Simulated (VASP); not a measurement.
# FeCo (Wairauite): input slips in a relaxation and what they do, part 2 of 2

Some relaxations of FeCo (Wairauite) get a fault in the input on purpose. Which of them show, and how? The starting structure is a measured crystal structure from the Crystallography Open Database. The first relaxation on each setting starts from this cell expanded by 3 % in volume.

VASP 6.6.1.

Results so far: reference 10.95 Å³ an atom; an ionic step far too long 10.07 Å³ an atom.

**5. Relaxation with a smearing far too wide**

Level of this step: PBEsol, spin-polarised from a ferromagnetic start; plane waves and PAW (Co, Fe) (VASP).

A slip made on purpose: a smearing far too wide. Against step 2 the input has ISMEAR = 0 and SIGMA = 2 (also changed: NELM).

The input, INCAR:

```
SYSTEM = FeCo
PREC = Accurate
ENCUT = 450
EDIFF = 1E-06
NELM = 60
ISMEAR = 0
SIGMA = 2
LREAL = .FALSE.
ALGO = Normal
GGA = PS
NBANDS = 18
ISPIN = 2
MAGMOM = 2 3
LASPH = .TRUE.
LMAXMIX = 4
LORBIT = 11
LWAVE = .FALSE.
LCHARG = .FALSE.
KPAR = 4
IBRION = 2
NSW = 50
ISIF = 3
EDIFFG = -0.006
```

The input, POSCAR:

```
FeCo
1.0
    2.8852889685      0.0000000000      0.0000000000
    0.0000000000      2.8852889685      0.0000000000
    0.0000000000      0.0000000000      2.8852889685
Co Fe
1 1
Direct
    0.0000000000      0.0000000000      0.0000000000
    0.5000000000      0.5000000000      0.5000000000
```

The input, KPOINTS:

```
Automatic mesh
0
Gamma
16 16 16
0 0 0
```

Potentials, in the order of the species: Co and Fe (PBE family, release 64).

Command:

```
$ mpirun -np 4 vasp_std
```

Numbers of over 12 decimals in the logs are rounded to 6 here.

Log:

```text
[... set-up lines as in an earlier step ...]
 entering main loop
       N       E                     dE             d eps       ncg     rms          rms(c)
DAV:   1     0.719041844872E+02    0.71904E+02   -0.68669E+03 12336   0.108E+03
DAV:   2    -0.185501659891E+02   -0.90454E+02   -0.81816E+02 11966   0.207E+02
DAV:   3    -0.215272919543E+02   -0.29771E+01   -0.29044E+01 12908   0.497E+01
DAV:   4    -0.215717095022E+02   -0.44418E-01   -0.44377E-01 15292   0.503E+00
[...]
DAV:  15    -0.196900965689E+02   -0.23710E-04   -0.20149E-04 18782   0.241E-01    0.170E-02
DAV:  16    -0.196900976383E+02   -0.10695E-05   -0.85245E-06 14052   0.428E-02    0.436E-03
DAV:  17    -0.196900980432E+02   -0.40488E-06   -0.14273E-06  6236   0.216E-02
   1 F= -.19690098E+02 E0= -.16351942E+02  d E =-.196901E+02  mag=     0.0000
[...]
N       E                     dE             d eps       ncg     rms          rms(c)
DAV:   1    -0.226156369809E+02   -0.29255E+01   -0.27780E+01 12536   0.861E+01    0.141E+01
[...]
2 F= -.19720289E+02 E0= -.16659356E+02  d E =-.301911E-01  mag=     0.0000
 trial-energy change:   -0.030191  1 .order   -0.018423   -0.194286    0.157439
 step:   0.6005(harm=  0.5524)  dis= 0.00000  next Energy=   -19.750985 (dE=-0.609E-01)
[...]
N       E                     dE             d eps       ncg     rms          rms(c)
DAV:   1    -0.202290308160E+02   -0.50874E+00   -0.47736E+00 12472   0.385E+01    0.556E+00
DAV:   2    -0.207748052035E+02   -0.54577E+00   -0.55760E+00 13756   0.438E+01    0.124E+01
DAV:   3    -0.200205631575E+02    0.75424E+00   -0.68542E+00 13944   0.450E+01    0.609E+00
DAV:   4    -0.197629164357E+02    0.25765E+00   -0.52854E-01 14792   0.134E+01    0.107E+00
DAV:   5    -0.197530033948E+02    0.99130E-02   -0.27537E-02 13936   0.187E+00    0.335E-01
DAV:   6    -0.197517048668E+02    0.12985E-02   -0.15137E-03 16472   0.522E-01    0.604E-02
DAV:   7    -0.197517360574E+02   -0.31191E-04   -0.11951E-04 13676   0.133E-01    0.502E-02
DAV:   8    -0.197517345484E+02    0.15090E-05   -0.13417E-05 16662   0.613E-02    0.935E-03
DAV:   9    -0.197517338488E+02    0.69957E-06   -0.14392E-06  6490   0.192E-02
   3 F= -.19751734E+02 E0= -.16580055E+02  d E =-.616358E-01  mag=    -0.0000
[...]
reached required accuracy - stopping structural energy minimisation
```

It took 68 s on 4 MPI ranks of Intel Xeon Platinum 8488C (Sapphire Rapids), shared host; peak memory 0.81 GiB.

From OUTCAR (step 5):

```text
  Total        0.0012168      0.0012168      0.0012168     -0.0000000      0.0000000     -0.0000000
  in kB        0.0872287      0.0872287      0.0872287     -0.0000000      0.0000000     -0.0000000
  external PRESSURE =       0.0872287 kB  Pullay stress =       0.0000000 kB

 POSITION                                       TOTAL-FORCE (eV/Angst)
 -----------------------------------------------------------------------------------
      0.00000      0.00000      0.00000        -0.000000      0.000000      0.000000
      1.40840      1.40840      1.40840         0.000000     -0.000000      0.000000
 -----------------------------------------------------------------------------------
    total drift:                               -0.000000      0.000000     -0.000000

  FREE ENERGIE OF THE ION-ELECTRON SYSTEM (eV)
  ---------------------------------------------------
  free  energy   TOTEN  =       -19.7517338488 eV

  energy  without entropy=      -13.4083767433  energy(sigma->0) =      -16.58005530

 magnetization (x)
# of ion       s       p       d       tot
------------------------------------------
    1        0.000   0.000  -0.000  -0.000
    2       -0.000   0.000   0.000   0.000
--------------------------------------------------
tot          0.000   0.000   0.000   0.000

[... 2 parts as in an earlier step ...]

[... 2 further parts left out ...]
[key lines of the parts left out:]
E-fermi :   8.0579
```

With a smearing far too wide the cell ends at 11.175 Å³ an atom, +2.06 % from the reference, with the moments of the reference lost.

**6. Relaxation with low precision and a small cutoff**

A slip made on purpose: low precision and a small cutoff. Against step 2 the input has PREC = Low and ENCUT = 210 (also changed: NELM).

INCAR, as its differences from that of step 5:

```diff
@@ -1,8 +1,8 @@
 SYSTEM = FeCo
-PREC = Accurate
-ENCUT = 450
+PREC = Low
+ENCUT = 210
 EDIFF = 1E-06
 NELM = 60
-ISMEAR = 0
-SIGMA = 2
+ISMEAR = 1
+SIGMA = 0.15
 LREAL = .FALSE.
```

POSCAR is that of step 5.

KPOINTS is that of step 5.

Command:

```
$ mpirun -np 4 vasp_std
```

Log:

```text
[... set-up lines as in an earlier step ...]
 entering main loop
       N       E                     dE             d eps       ncg     rms          rms(c)
DAV:   1     0.308589215348E+02    0.30859E+02   -0.44714E+03 13284   0.524E+02
DAV:   2    -0.179636916354E+02   -0.48823E+02   -0.43744E+02 12142   0.130E+02
DAV:   3    -0.188703056071E+02   -0.90661E+00   -0.89916E+00 12984   0.208E+01
DAV:   4    -0.188752211635E+02   -0.49156E-02   -0.49150E-02 12690   0.145E+00
DAV:   5    -0.188753003984E+02   -0.79235E-04   -0.79235E-04 12700   0.182E-01BRMIX: very serious problems
 the old and the new charge density differ
 old charge density:    17.00000 new   16.99979
BRMIX: very serious problems
 the old and the new charge density differ
 old charge density:    17.00000 new   16.99979
BRMIX: very serious problems
 the old and the new charge density differ
 old charge density:    17.00000 new   16.99979
BRMIX: very serious problems
 the old and the new charge density differ
 old charge density:    17.00000 new   16.99979
    0.169E+01
[...]
WARNING: Sub-Space-Matrix is not hermitian in DAV            1
  -1.162595
 WARNING: Sub-Space-Matrix is not hermitian in DAV            2
   4.124358
 WARNING: Sub-Space-Matrix is not hermitian in DAV            3
  0.734520
 WARNING: Sub-Space-Matrix is not hermitian in DAV            4
  0.716840
 WARNING: Sub-Space-Matrix is not hermitian in DAV            5
  0.935047
 WARNING: Sub-Space-Matrix is not hermitian in DAV            6
  -2.008610
 WARNING: Sub-Space-Matrix is not hermitian in DAV            7
  -746.420717898688
 WARNING: Sub-Space-Matrix is not hermitian in DAV            8
   1.951707
 WARNING: Sub-Space-Matrix is not hermitian in DAV            9
   12.986615
 WARNING: Sub-Space-Matrix is not hermitian in DAV           10
   6.498037
 WARNING: Sub-Space-Matrix is not hermitian in DAV           11
  -39.887817
 WARNING: Sub-Space-Matrix is not hermitian in DAV           12
   8.438224
 WARNING: Sub-Space-Matrix is not hermitian in DAV           13
   3.074566
 WARNING: Sub-Space-Matrix is not hermitian in DAV           14
   15.750459
 WARNING: Sub-Space-Matrix is not hermitian in DAV           15
   905.531513141151
 WARNING: Sub-Space-Matrix is not hermitian in DAV           16
   13.507491
Abort(1) on node <host> (rank 2 in comm 0): application called MPI_Abort(MPI_COMM_WORLD, 1) - process 2
```

The job ended after 45 s (4 MPI ranks).

VASP stopped with an error.

**7. Relaxation with spin polarisation switched off**

A slip made on purpose: spin polarisation switched off. Against step 2 the input has no ISPIN and no MAGMOM (also changed: NBANDS and LMAXMIX). This run starts from the cell of an earlier relaxation, which isn't shown; the restart sets up the plane waves anew.

The input, INCAR:

```
SYSTEM = FeCo
PREC = Accurate
ENCUT = 450
EDIFF = 1E-06
NELM = 100
ISMEAR = 1
SIGMA = 0.15
LREAL = .FALSE.
ALGO = Normal
GGA = PS
NBANDS = 14
LASPH = .TRUE.
LORBIT = 11
LWAVE = .FALSE.
LCHARG = .FALSE.
KPAR = 4
IBRION = 2
NSW = 50
ISIF = 3
EDIFFG = -0.006
```

The input, POSCAR:

```
FeCo
1.0
    2.7208945005      0.0000000000      0.0000000000
    0.0000000000      2.7208945005      0.0000000000
    0.0000000000      0.0000000000      2.7208945005
Co Fe
1 1
Direct
    0.0000000000      0.0000000000      0.0000000000
    0.5000000000      0.5000000000      0.5000000000
```

KPOINTS is that of step 6.

Command:

```
$ mpirun -np 4 vasp_std
```

Log:

```text
[... set-up lines as in an earlier step ...]
 entering main loop
       N       E                     dE             d eps       ncg     rms          rms(c)
DAV:   1     0.765224873354E+02    0.76522E+02   -0.66013E+03  4788   0.137E+03
DAV:   2    -0.167380177101E+02   -0.93261E+02   -0.86137E+02  4620   0.261E+02
DAV:   3    -0.187429781547E+02   -0.20050E+01   -0.19079E+01  5250   0.550E+01
DAV:   4    -0.187731376279E+02   -0.30159E-01   -0.30126E-01  6352   0.522E+00
[...]
DAV:  13    -0.158104976790E+02    0.61153E-04   -0.40138E-05  5980   0.191E-01    0.458E-02
DAV:  14    -0.158104878963E+02    0.97827E-05   -0.12579E-05  7682   0.124E-01    0.101E-02
DAV:  15    -0.158104881150E+02   -0.21868E-06   -0.83557E-07  2622   0.189E-02
   1 F= -.15810488E+02 E0= -.15808255E+02  d E =-.158105E+02
[...]
N       E                     dE             d eps       ncg     rms          rms(c)
DAV:   1    -0.158110160654E+02   -0.52817E-03   -0.77288E-03  4650   0.168E+00    0.203E-01
[...]
DAV:   6    -0.158104723661E+02    0.32165E-05   -0.20214E-06  2832   0.542E-02    0.289E-03
DAV:   7    -0.158104722515E+02    0.11468E-06   -0.65067E-07  2418   0.120E-02
   2 F= -.15810472E+02 E0= -.15808251E+02  d E =0.158635E-04
 trial-energy change:    0.000016  1 .order    0.000014   -0.000040    0.000069
 step:   0.3674(harm=  0.3674)  dis= 0.00000  next Energy=   -15.810495 (dE=-0.734E-05)
[...]
N       E                     dE             d eps       ncg     rms          rms(c)
DAV:   1    -0.158107160421E+02   -0.24368E-03   -0.30839E-03  4632   0.106E+00    0.129E-01
DAV:   2    -0.158117033762E+02   -0.98733E-03   -0.21023E-03  5080   0.154E+00    0.512E-01
DAV:   3    -0.158105813433E+02    0.11220E-02   -0.14351E-03  5172   0.152E+00    0.103E-01
DAV:   4    -0.158105012149E+02    0.80128E-04   -0.11898E-04  5250   0.273E-01    0.170E-02
DAV:   5    -0.158104955589E+02    0.56560E-05   -0.10315E-05  4692   0.473E-02    0.139E-02
DAV:   6    -0.158104941795E+02    0.13794E-05   -0.65079E-07  2394   0.306E-02    0.149E-03
DAV:   7    -0.158104942971E+02   -0.11759E-06   -0.29412E-07  2334   0.707E-03
   3 F= -.15810494E+02 E0= -.15808266E+02  d E =-.618210E-05
[...]
reached required accuracy - stopping structural energy minimisation
```

The job ended after 18 s (4 MPI ranks; peak memory 0.65 GiB).

From OUTCAR (step 7):

```text
  Total        0.0037610      0.0037610      0.0037610     -0.0000000      0.0000000      0.0000000
  in kB        0.2993278      0.2993278      0.2993278     -0.0000000      0.0000000      0.0000000
  external PRESSURE =       0.2993278 kB  Pullay stress =       0.0000000 kB

 POSITION                                       TOTAL-FORCE (eV/Angst)
 -----------------------------------------------------------------------------------
      0.00000      0.00000      0.00000         0.000000     -0.000000      0.000000
      1.36016      1.36016      1.36016        -0.000000      0.000000      0.000000
 -----------------------------------------------------------------------------------
    total drift:                               -0.000000      0.000000     -0.000000

  FREE ENERGIE OF THE ION-ELECTRON SYSTEM (eV)
  ---------------------------------------------------
  free  energy   TOTEN  =       -15.8104942971 eV

  energy  without entropy=      -15.8038106582  energy(sigma->0) =      -15.80826642

[... 1 part as in an earlier step ...]

[... 3 further parts left out ...]
[key lines of the parts left out:]
E-fermi :   9.0177
```

With spin polarisation switched off the cell ends at 10.065 Å³ an atom, -8.07 % from the reference, with the moments of the reference lost.

**8. The runs compared**

```tsv
run	ended	volume (Å³/atom)	change (%)	pressure left (GPa)	core minutes
reference	converged	10.949	-	-0.07	6.87
an ionic step far too long	converged	10.071	-8.02	0.03	11.2
a loose electronic threshold	not converged	-	-	-	14.0
a smearing far too wide	converged	11.175	2.06	0.01	4.53
low precision and a small cutoff	crashed	-	-	-	3.0
spin polarisation switched off	converged	10.065	-8.07	0.03	5.32
```

Core minutes are wall time times ranks, summed over the relaxations behind a row (those for a bulk modulus apart), on shared hosts.

**9. Summary of results**

* volume of the reference: 10.95 Å³/atom
* volume against the reference, an ionic step far too long: -8.02 %
* volume against the reference, a smearing far too wide: +2.06 %
* volume against the reference, spin polarisation switched off: -8.07 %
* run with a loose electronic threshold: not converged
* run with low precision and a small cutoff: crashed

In words: VASP stopped by itself in the run with low precision and a small cutoff. The run with a loose electronic threshold didn't converge. Finished, but with signs in the output that stand out against the reference: an ionic step far too long, with the volume changed by -8.0 %, with the moments of the reference lost (signs: a largest site moment of 0.00 μB against 2.69 μB and an energy that rises by up to 6.3 eV an atom on the way); a smearing far too wide, with the volume changed by +2.1 %, with the moments of the reference lost (signs: a largest site moment of 0.00 μB against 2.69 μB and a large entropy term in the energy); spin polarisation switched off, with the volume changed by -8.1 %, with the moments of the reference lost (signs: no moments, where the reference has up to 2.69 μB and -33.3 GPa at the first ionic step (of the first relaxations, not shown; reference: -16.1 GPa)). The reference was restarted once and some of the runs with a slip weren't, so their cells may not have settled fully. Further runs on this material are not shown.

[Lines on the potential files, build, host, timing and source positions are cut from VASP's logs without a mark.]

[Logs are printed without paths, hosts, clocks, repeated set-up lines and the standing remarks that a program may print on its own settings, such as how far it seeks lower states.]

[Hosts, paths, dates, database ids (printed as entryN), source tags and the programs' standing remarks are cut or masked in the printed files.]
